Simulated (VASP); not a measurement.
# CdIn (P-6m2) in VASP: further runs

The runs below take CdIn through single point, with PBEsol.

Everything below comes from runs of VASP 6.6.1. Logs are shortened: lines on timing, memory, paths and dates and some standing lists are left out, and cuts for length are marked.

### Step 1. The cell of the first run

It takes space group P-6m2 (No. 187, hexagonal). The conventional cell has a = 3.145 Å, b = 3.145 Å, c = 6.194 Å, α = 90.00°, β = 90.00°, γ = 120.00°. Within 4.1 Å of Cd (site symmetry -6m2) lie 6 Cd at 3.14 Å and 6 In at 3.59 Å. In (site symmetry -6m2) has 6 In at 3.14 Å and 6 Cd at 3.59 Å within 4.1 Å.

### Step 2. Single point, PBEsol (26.52 Å³/atom)

INCAR

```
SYSTEM = CdIn
  PREC = Accurate
  ENCUT = 540
  EDIFF = 1E-6
  ISMEAR = 0
  SIGMA = 0.15
  LREAL = .FALSE.
  LASPH = .TRUE.
  NELM = 120
  ALGO = Normal
  ISIF = 2
  LWAVE = .FALSE.
  LCHARG = .TRUE.
  GGA = PS
  LELF = .TRUE.
  LVHAR = .TRUE.
  NBANDS = 24
  GGA_COMPAT = .FALSE.
```

KPOINTS

```
Automatic mesh
0
G
  18 18 10
  0 0 0
```

POSCAR

```
CdIn
1.0
    3.1445571388      0.0000000000      0.0000000000
   -1.5722785694      2.7232663658      0.0000000000
    0.0000000000      0.0000000000      6.1935197405
Cd In
1 1
Direct
    0.0000000000      0.0000000000      0.5000000000
    0.6666666667      0.3333333333      0.0000000000
```

Potentials or basis: VASP PAW PBE potentials, release 64 (Cd_sv_GW, In_d).

Command:

```console
> cat potpaw_PBE.64/Cd_sv_GW/POTCAR potpaw_PBE.64/In_d/POTCAR > POTCAR
> mpirun -np 1 vasp_std > vasp.out
```

OUTCAR:

```text
SYSTEM = CdIn
   PREC = Accurate
   ENCUT = 540
   EDIFF = 1E-6
   ISMEAR = 0
   LREAL = .FALSE.
   LASPH = .TRUE.
   NELM = 120
   ISIF = 2
   GGA = PS

 ion  position               nearest neighbor table
   1  0.000  0.000  0.500-
   2  0.667  0.333  0.000-

  LATTYP: Found a hexagonal cell.
 ALAT       =     3.1445571388
 C/A-ratio  =     1.9696000000

  Lattice vectors:

 A1 = (   3.1445571388,   0.0000000000,   0.0000000000)
 A2 = (  -1.5722785694,   2.7232663658,   0.0000000000)
 A3 = (   0.0000000000,   0.0000000000,   6.1935197405)

Analysis of symmetry for initial positions (statically):
=====================================================================
 Subroutine PRICEL returns:
 Original cell was already a primitive cell.

 Routine SETGRP: Setting up the symmetry group for a
 hexagonal supercell.

 Subroutine GETGRP returns: Found 12 space group operations
 (whereof 12 operations were pure point group operations)
 out of a pool of 24 trial point group operations.

The static configuration has the point symmetry D_3h.

Analysis of symmetry for dynamics (positions and initial velocities):
=====================================================================
 Subroutine PRICEL returns:
 Original cell was already a primitive cell.

 Routine SETGRP: Setting up the symmetry group for a
 hexagonal supercell.

 Subroutine GETGRP returns: Found 12 space group operations
 (whereof 12 operations were pure point group operations)
 out of a pool of 24 trial point group operations.

The dynamic configuration has the point symmetry D_3h.

 Subroutine INISYM returns: Found 12 space group operations
 (whereof 12 operations are pure point group operations),
 and found     1 'primitive' translations

----------------------------------------------------------------------------------------

                                     Primitive cell

  volume of cell :      53.0380

  direct lattice vectors                    reciprocal lattice vectors
     3.144557139  0.000000000  0.000000000     0.318009804  0.183603046  0.000000000
    -1.572278569  2.723266366  0.000000000     0.000000000  0.367206092  0.000000000
     0.000000000  0.000000000  6.193519741     0.000000000  0.000000000  0.161459080

  length of vectors
     3.144557139  3.144557139  6.193519741     0.367206092  0.367206092  0.161459080

  position of ions in fractional coordinates (direct lattice)
     0.000000000  0.000000000  0.500000000
     0.666666667  0.333333333  0.000000000

  ion indices of the primitive-cell ions
   primitive index   ion index
                 1           1
                 2           2

----------------------------------------------------------------------------------------

 KPOINTS: Automatic mesh

Automatic generation of k-mesh.
 Grid dimensions read from file:
 generate k-points for:   18   18   10

 Generating k-lattice:

  Cartesian coordinates                     Fractional coordinates (reciprocal lattice)
     0.017667211  0.010200169  0.000000000     0.055555556  0.000000000  0.000000000
     0.000000000  0.020400338  0.000000000     0.000000000  0.055555556  0.000000000
     0.000000000  0.000000000  0.016145908     0.000000000  0.000000000  0.100000000

  Length of vectors
     0.020400338  0.020400338  0.016145908

  Shift w.r.t. Gamma in fractional coordinates (k-lattice)
     0.000000000  0.000000000  0.000000000

 Subroutine IBZKPT returns following result:
 ===========================================

 Found    222 irreducible k-points:

 Following reciprocal coordinates:
            Coordinates               Weight
  0.000000  0.000000  0.000000      1.000000
  0.055556  0.000000  0.000000      6.000000
  0.111111  0.000000  0.000000      6.000000
  0.166667  0.000000  0.000000      6.000000
  0.222222  0.000000  0.000000      6.000000
  0.277778  0.000000  0.000000      6.000000
[... 16 lines left out ...]
  0.333333  0.111111  0.000000     12.000000
  0.388889  0.111111  0.000000     12.000000
 [... further k-points ...]
   k-points           NKPTS =    222   k-points in BZ     NKDIM =    222   number of bands    NBANDS=     24
   number of dos      NEDOS =    301   number of ions     NIONS =      2
   total plane-waves  NPLWV =  27648
   dimension x,y,z NGX =    24 NGY =   24 NGZ =   48
   dimension x,y,z NGXF=    48 NGYF=   48 NGZF=   96
   ions per type =               1   1
   NGX,Y,Z   is equivalent  to a cutoff of  12.69, 12.69, 12.88 a.u.
   NGXF,Y,Z  is equivalent  to a cutoff of  25.38, 25.38, 25.77 a.u.
 SYSTEM =  CdIn
   PREC   = accura    normal or accurate (medium, high low for compatibility)
   ISTART =      0    job   : 0-new  1-cont  2-samecut
   ICHARG =      2    charge: 1-file 2-atom 10-const
   ISPIN  =      1    spin polarized calculation?
   LNONCOLLINEAR =      F non collinear calculations
   LSORBIT =      F    spin-orbit coupling
   LASPH  =      T    aspherical Exc in radial PAW
   ENCUT  =  540.0 eV  39.69 Ry    6.30 a.u.   5.96  5.96 11.74*2*pi/ulx,y,z
   NELM   =    120;   NELMIN=  2; NELMDL= -5     # of ELM steps
   EDIFF  = 0.1E-05   stopping-criterion for ELM
   LREAL  =      F    real-space projection
   EDIFFG = 0.1E-04   stopping-criterion for IOM
   NSW    =      0    number of steps for IOM
   IBRION =     -1    ionic relax: 0-MD 1-quasi-New 2-CG
   NFREE  =      0    steps in history (QN), initial steepest desc. (CG)
   ISIF   =      2    stress and relaxation
   ISYM   =      2    0-nonsym 1-usesym 2-fastsym
   POTIM  = 0.5000    time-step for ionic-motion
   TEBEG  =    0.0;   TEEND  =   0.0 temperature during run
   PSTRESS=    0.0 pullay stress
   NELECT =      33.0000    total number of electrons
   NUPDOWN=      -1.0000    fix difference up-down
   EMIN   =  10.00;   EMAX   =-10.00  energy-range for DOS
   EFERMI =   0.00;   METHOD = LEGACY
   ISMEAR =     0;   SIGMA  =   0.15  broadening in eV -4-tet -1-fermi 0-gaus
   EFERMI_NEDOS =   21; number of points for ismear=-14 and -15
   IALGO  =     38    algorithm
   IMIX   =      4    mixing-type and parameters
     AMIX     =   0.40;   BMIX     =  1.00
     AMIX_MAG =   1.60;   BMIX_MAG =  1.00
  volume/ion in A,a.u.               =      26.52       178.96
  Fermi-wavevector in a.u.,A,eV,Ry     =   1.397603  2.641086 26.576173  1.953294
  Thomas-Fermi vector in A             =   2.520843
   LORBIT       =      0    0 simple, 1 ext, 2 COOP (PROOUT), +10 PAW based schemes
   GGA     = PS    functional components
   LHFCALC =     F    Hartree Fock is set to
   AEXX    =    0.0000 exact exchange contribution
   IVDW    =     0    specifies the selected vdW correction
   LEPSILON=     F    determine dielectric tensor
   LRPA    =     F    only Hartree local field effects (RPA)
 non-spin polarized calculation
 Gauss-broadening in eV      SIGMA  =   0.15
  energy-cutoff  :      540.00
  volume of cell :       53.04
 maximum number of plane-waves:      1538
 NGX is ok and might be reduce to    24
   NGX = 11   NGY = 11   NGZ = 23

 number of electron      32.9999992 magnetization

 Free energy of the ion-electron system (eV)
  ---------------------------------------------------
  ext. energy  EPLUGINS =         0.00000000
  ---------------------------------------------------
  free energy    TOTEN  =        -4.03739844 eV

  energy without entropy =       -4.02806741  energy(sigma->0) =       -4.03273293

 E-fermi :   5.7925     XC(G=0): -10.3438

 val. band max:        5.7859017374   @ k =   0.2778   0.0000   0.2000
 cond. band min:       5.8087435186   @ k =   0.4444   0.1111   0.2000
 fundamental gap:      0.0228417811
 Fermi energy:         5.7924589403

 k-point     1 :       0.0000    0.0000    0.0000
  band No.  band energies     occupation
      1     -96.8237      2.00000
      2     -57.9087      2.00000
      3     -57.8848      2.00000
      4     -57.8848      2.00000
      5      -8.9492      2.00000
      6      -8.8227      2.00000
[... 16 lines left out ...]
     23      19.5081      0.00000
     24      19.5094      0.00000

 k-point     2 :       0.0556    0.0000    0.0000
  band No.  band energies     occupation
      1     -96.8237      2.00000
      2     -57.9086      2.00000
      3     -57.8857      2.00000
      4     -57.8851      2.00000
      5      -8.9393      2.00000
      6      -8.8262      2.00000
[... 16 lines left out ...]
     23      19.5660      0.00000
     24      19.7810      0.00000

 k-point     3 :       0.1111    0.0000    0.0000
  band No.  band energies     occupation
      1     -96.8234      2.00000
      2     -57.9079      2.00000
      3     -57.8875      2.00000
      4     -57.8856      2.00000
      5      -8.9176      2.00000
      6      -8.8299      2.00000
[... 16 lines left out ...]
     23      18.4839      0.00000
     24      19.4229      0.00000

 k-point     4 :       0.1667    0.0000    0.0000
  band No.  band energies     occupation
      1     -96.8232      2.00000
      2     -57.9075      2.00000
      3     -57.8911      2.00000
      4     -57.8864      2.00000
      5      -8.9141      2.00000
      6      -8.8070      2.00000
[... 16 lines left out ...]
     23      17.3963      0.00000
     24      17.7824      0.00000

 k-point     5 :       0.2222    0.0000    0.0000
  band No.  band energies     occupation
      1     -96.8230      2.00000
      2     -57.9072      2.00000
      3     -57.8955      2.00000
      4     -57.8876      2.00000
      5      -8.9383      2.00000
      6      -8.7523      2.00000
[... 16 lines left out ...]
     23      16.6731      0.00000
     24      17.4754      0.00000

 k-point     6 :       0.2778    0.0000    0.0000
  band No.  band energies     occupation
      1     -96.8226      2.00000
      2     -57.9067      2.00000
      3     -57.9000      2.00000
      4     -57.8886      2.00000
      5      -8.9722      2.00000
      6      -8.7195      2.00000
[... 16 lines left out ...]
     23      16.3848      0.00000
     24      17.3839      0.00000
[... 379 lines left out ...]
 k-point    21 :       0.2222    0.1111    0.0000
  band No.  band energies     occupation
      1     -96.8226      2.00000
      2     -57.9065      2.00000
      3     -57.9005      2.00000
      4     -57.8900      2.00000
      5      -8.9202      2.00000
      6      -8.7415      2.00000
[... 16 lines left out ...]
     23      15.9449      0.00000
     24      16.9639      0.00000

 k-point    22 :       0.2778    0.1111    0.0000
  band No.  band energies     occupation
      1     -96.8223      2.00000
      2     -57.9063      2.00000
      3     -57.9042      2.00000
      4     -57.8914      2.00000
      5      -8.9509      2.00000
      6      -8.7635      2.00000
[... 16 lines left out ...]
     23      15.9584      0.00000
     24      17.0290      0.00000

 k-point    23 :       0.3333    0.1111    0.0000
  band No.  band energies     occupation
      1     -96.8222      2.00000
      2     -57.9072      2.00000
      3     -57.9061      2.00000
      4     -57.8927      2.00000
      5      -8.9762      2.00000
      6      -8.7947      2.00000
[... 16 lines left out ...]
     23      15.8284      0.00000
     24      17.6940      0.00000

 k-point    24 :       0.3889    0.1111    0.0000
  band No.  band energies     occupation
      1     -96.8220      2.00000
      2     -57.9091      2.00000
      3     -57.9058      2.00000
      4     -57.8933      2.00000
      5      -8.9929      2.00000
      6      -8.8148      2.00000
[... 16 lines left out ...]
     23      15.6969      0.00000
     24      18.1168      0.00000

 [... further k-points ...]

------------------------ aborting loop because EDIFF is reached ----------------------------------------

  FORCE on cell =-STRESS in cart. coord.  units (eV):
  Direction    XX          YY          ZZ          XY          YZ          ZX
  --------------------------------------------------------------------------------------
  -------------------------------------------------------------------------------------
  Total       -1.1263774     -1.1263774     -1.7991704      0.0000000      0.0000000      0.0000000
  in kB      -34.0257239    -34.0257239    -54.3495225      0.0000000      0.0000000      0.0000000
  external PRESSURE =     -40.8003234 kB  Pullay stress =       0.0000000 kB

 VOLUME and BASIS-vectors are now :
 -----------------------------------------------------------------------------
  energy-cutoff  :      540.00
  volume of cell :       53.04
      direct lattice vectors                 reciprocal lattice vectors
     3.144557139  0.000000000  0.000000000     0.318009804  0.183603046  0.000000000
    -1.572278569  2.723266366  0.000000000     0.000000000  0.367206092  0.000000000
     0.000000000  0.000000000  6.193519741     0.000000000  0.000000000  0.161459080

 POSITION                                       TOTAL-FORCE (eV/Angst)
 -----------------------------------------------------------------------------------
      0.00000      0.00000      3.09676        -0.000000      0.000000      0.000000
      1.57228      0.90776      0.00000         0.000000      0.000000      0.000000
 -----------------------------------------------------------------------------------
    total drift:                               -0.000000      0.000000      0.000000

  FREE ENERGIE OF THE ION-ELECTRON SYSTEM (eV)
  ---------------------------------------------------
  free  energy   TOTEN  =        -4.0373984423 eV

  energy  without entropy=       -4.0280674126  energy(sigma->0) =       -4.03273293
```

It took 72 s on 1 thread of Intel Xeon 6975P-C (Granite Rapids), shared host; peak memory 0.46 GiB.

Results:

* Free energy: -4.0374 eV
* Pressure: -4.1 GPa
* Band gap on the k mesh: zero (an odd number of electrons rules out a gap without spin polarisation)

Levels at points of the mesh, in eV from the Fermi level:
```
           k point  band 13  band 14  band 15  band 16  band 17  band 18  band 19  band 20  band 21  band 22
(0.00, 0.00, 0.00)    -8.73    -8.28    -8.28    -4.59    -3.11     7.27    10.89    11.44    11.44    12.57
(0.50, 0.00, 0.00)    -8.36    -7.99    -3.34    -2.84     0.47     1.02     1.88     3.72     6.38    10.02
(0.00, 0.00, 0.50)    -8.36    -8.28    -8.28    -6.63     1.43     1.77    11.61    11.61    12.58    13.42
(0.50, 0.00, 0.50)    -8.33    -7.99    -2.90    -2.48    -1.27    -0.48     5.32     6.03     6.88     8.66
```

Caveat: the cell stands under tension; the PAW data sets were made with another functional, which shifts forces and pressure a little; spin-orbit coupling is left out, which moves the levels of the heavy elements.

### Step 3. Single point, PBEsol (20.84 Å³/atom)

This run uses another cell than the first one, of 20.84 Å³/atom.

INCAR

```
SYSTEM = CdIn
ALGO     = Fast           ! electronic algorithm
EDIFF    = 1E-6           ! SCF threshold, eV
ENCUT    = 520            ! plane-wave cutoff, eV
GGA      = PS             ! functional
ISIF     = 2              ! what is computed and relaxed
ISMEAR   = 0              ! smearing method
LASPH    = .True.         ! aspherical terms in the spheres
LCHARG   = .True.         ! write CHGCAR
LELF     = .True.         ! ELF
LREAL    = .False.        ! projectors in reciprocal space
LVHAR    = .True.       
LWAVE    = .False.        ! write WAVECAR
NBANDS   = 20             ! bands
NELM     = 100            ! most SCF steps
PREC     = Accurate       ! precision mode
SIGMA    = 0.15           ! smearing width, eV
```

KPOINTS

```
k-points
0
Gamma
  18 18 10
  0 0 0
```

POSCAR

```
CdIn
1.0
    2.9016513329      0.0000000000      0.0000000000
   -1.4508256665      2.5129037672      0.0000000000
    0.0000000000      0.0000000000      5.7150924653
Cd In
1 1
Direct
    0.0000000000      0.0000000000      0.5000000000
    0.6666666667      0.3333333333      0.0000000000
```

Potentials or basis: VASP PAW PBE potentials, release 64 (Cd, In_d).

Command:

```console
> cat potpaw_PBE.64/Cd/POTCAR potpaw_PBE.64/In_d/POTCAR > POTCAR
> mpirun -np 1 vasp_std > vasp.out
```

Run time: 4.2 min. Hardware: 1 thread of Intel Xeon Platinum 8259CL at 2.50GHz (Skylake/Cascade Lake), shared host; peak memory 0.31 GiB.

It converged, with:

```yaml
Free_energy: -3.8429 eV
Pressure: 10.1 GPa
Band_gap_on_the_k_mesh: zero (an odd number of electrons rules out a gap without spin polarisation)
```

Stress tensor (GPa, compression positive):
```
13.02  0.00  0.00
 0.00 13.02  0.00
 0.00  0.00  4.40
```

Levels at points of the mesh, in eV from the Fermi level:
```csv
k point,band 10,band 11,band 12,band 13,band 14,band 15,band 16,band 17
"(0.00, 0.00, 0.00)",-8.67,-8.67,-4.98,-4.44,8.30,12.67,13.13,13.94
"(0.50, 0.00, 0.00)",-8.21,-3.84,-3.45,0.46,1.77,1.91,3.94,7.33
"(0.00, 0.00, 0.50)",-8.68,-8.68,-8.12,1.67,1.81,13.08,14.23,14.23
"(0.50, 0.00, 0.50)",-8.21,-3.60,-2.51,-2.09,-0.22,6.21,6.74,8.06
```

Caveat: the cell stands under pressure; the PAW data sets were made with another functional, which shifts forces and pressure a little; spin-orbit coupling is left out, which moves the levels of the heavy elements.

(Part 1 of 2 ends here.)
